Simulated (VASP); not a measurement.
SrMg:

```
Sr Mg
1.0
     2.04181    1.17884    5.52242
    -2.04181    1.17884    5.52242
     0.00000   -2.35768    5.52242
Sr Mg
1 1
Cartesian
  0.0000 0.0000 8.2836
  0.0000 0.0000 0.0000
```

The cell comes from a database or a generator and needn't be the stable form of this composition.

- Program: VASP 6.6.1
- Task: relaxation of cell and atoms
- Functional: revPBE
- Potentials or basis: VASP PAW PBE potentials, release 64 (Sr_sv, Mg)
- Cutoff: 600 eV
- k mesh: 8 × 8 × 8
- Occupations: fermi-dirac, width 0.05 eV
- Spin: no spin polarisation

At the start: pressure 0.7 GPa; volume 39.88 Å³/atom.

**Question.** Where does the relaxation end?

**Answer.** Over 9 steps the energy falls by 7.2 meV/atom and the volume is 41.14 Å³/atom (+3.2 %); space group R-3m (No. 166, to 0.05 Å).

Step by step:
```
step  energy change (eV)  largest force (eV/Å)  pressure (GPa)  volume (Å³)
   1              0.0000                0.0000            0.71        79.75
   2             -0.0104                0.0000            0.21        81.80
   3             -0.0126                0.0000           -0.21        83.78
   4             -0.0127                0.0000           -0.14        83.41
   5             -0.0137                0.0000           -0.11        83.07
   6             -0.0144                0.0000           -0.03        82.35
   7             -0.0144                0.0000           -0.03        82.40
   8             -0.0144                0.0000           -0.04        82.44
   9             -0.0144                0.0000           -0.01        82.27
```

Final structure:
```yaml
crystal:
  lattice:
    - [2.03418, 1.17443, 5.73955]
    - [-2.03418, 1.17443, 5.73955]
    - [0.00000, -2.34886, 5.73955]
  atoms:
    - { symbol: Sr, position: [0.50000, 0.50000, 0.50000] }
    - { symbol: Mg, position: [0.00000, 0.00000, 0.00000] }
```

Caveat: the PAW data sets were made with another functional, which shifts forces and pressure a little.

Run time: the revPBE cell relaxation behind this (2 atoms in its input) took 5.6 min of wall time on one MPI rank of AMD EPYC 9R45 (Zen 5). The command was `mpirun -np 1 vasp_std > vasp.out`. The host was shared, so the time is rough.
